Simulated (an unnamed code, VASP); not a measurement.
## Two plane-wave programs on CsAu

Contents of INCAR:

```
PREC     = Accurate       # precision mode
ENCUT    = 520            # plane-wave cutoff, eV
EDIFF    = 1E-6           # SCF threshold, eV
ISMEAR   = 0              # smearing method
SIGMA    = 0.02           # smearing width, eV
LREAL    = False          # projectors in reciprocal space
LASPH    = True           # aspherical terms in the spheres
NELM     = 100            # most SCF steps
ALGO     = Normal         # electronic algorithm
ISIF     = 2              # what is computed and relaxed
LWAVE    = False          # write WAVECAR
LCHARG   = False          # write CHGCAR
GGA      = PS             # functional
NBANDS   = 17             # bands
```

The input KPOINTS:

```
regular mesh
0
Gamma
  6 6 6
```

Contents of POSCAR:

```
CsAu
1.0
    4.1171453600      0.0000000000      0.0000000000
    0.0000000000      4.1171453600      0.0000000000
    0.0000000000      0.0000000000      4.1171453600
Cs Au
1 1
Direct
    0.5000000000      0.5000000000      0.5000000000
    0.0000000000      0.0000000000      0.0000000000
```

Input for the unnamed code:

```yaml
crystal:
  lattice:
    - [4.11714536, 0.0, 0.0]
    - [0.0, 4.11714536, 0.0]
    - [0.0, 0.0, 4.11714536]
  atoms:
    - { symbol: Cs, position: [0.5, 0.5, 0.5] }
    - { symbol: Au, position: [0.0, 0.0, 0.0] }
basis:
  ecutwfc: 420
kpoints:
  mp_grid: { grid: [6, 6, 6] }
hamiltonian:
  xc: pbesol
scf:
  occupations: { method: gaussian, width: 0.02 }
output:
  forces: true
  stress: true
  eigenvalues: true
  populations: true
```

Alike in both runs: task single point; functional PBEsol; k mesh 6 × 6 × 6; occupations gaussian, width 0.02 eV; no spin polarisation.

|  | VASP | unnamed code |
| --- | --- | --- |
| version | VASP 6.6.1 | unnamed code |
| potentials or method | VASP PAW PBE potentials, release 64 (Cs_sv, Au) | scalar-relativistic, plane waves, PAW |
| plane-wave cutoff (eV) | 520 | 420 |
| valence electrons in the cell | 20 | 28 |

The unnamed code gave:

```
gap on the k mesh at the Fermi level (eV) : 0.74
least direct gap on the mesh (eV)         : 1.23
pressure (GPa)                            : 0.5
```

Problem. What did VASP give for the same quantities?

Solution. gap on the k mesh at the Fermi level (eV): 0.71; least direct gap on the mesh (eV): 1.19; pressure (GPa): 0.6.

The two sets of potentials don't hold the same shells in valence.

Caveats: the PAW data sets were made with another functional, which shifts forces and pressure a little (VASP); spin-orbit coupling is left out, which moves the levels of the heavy elements. A k mesh can miss the band edges.
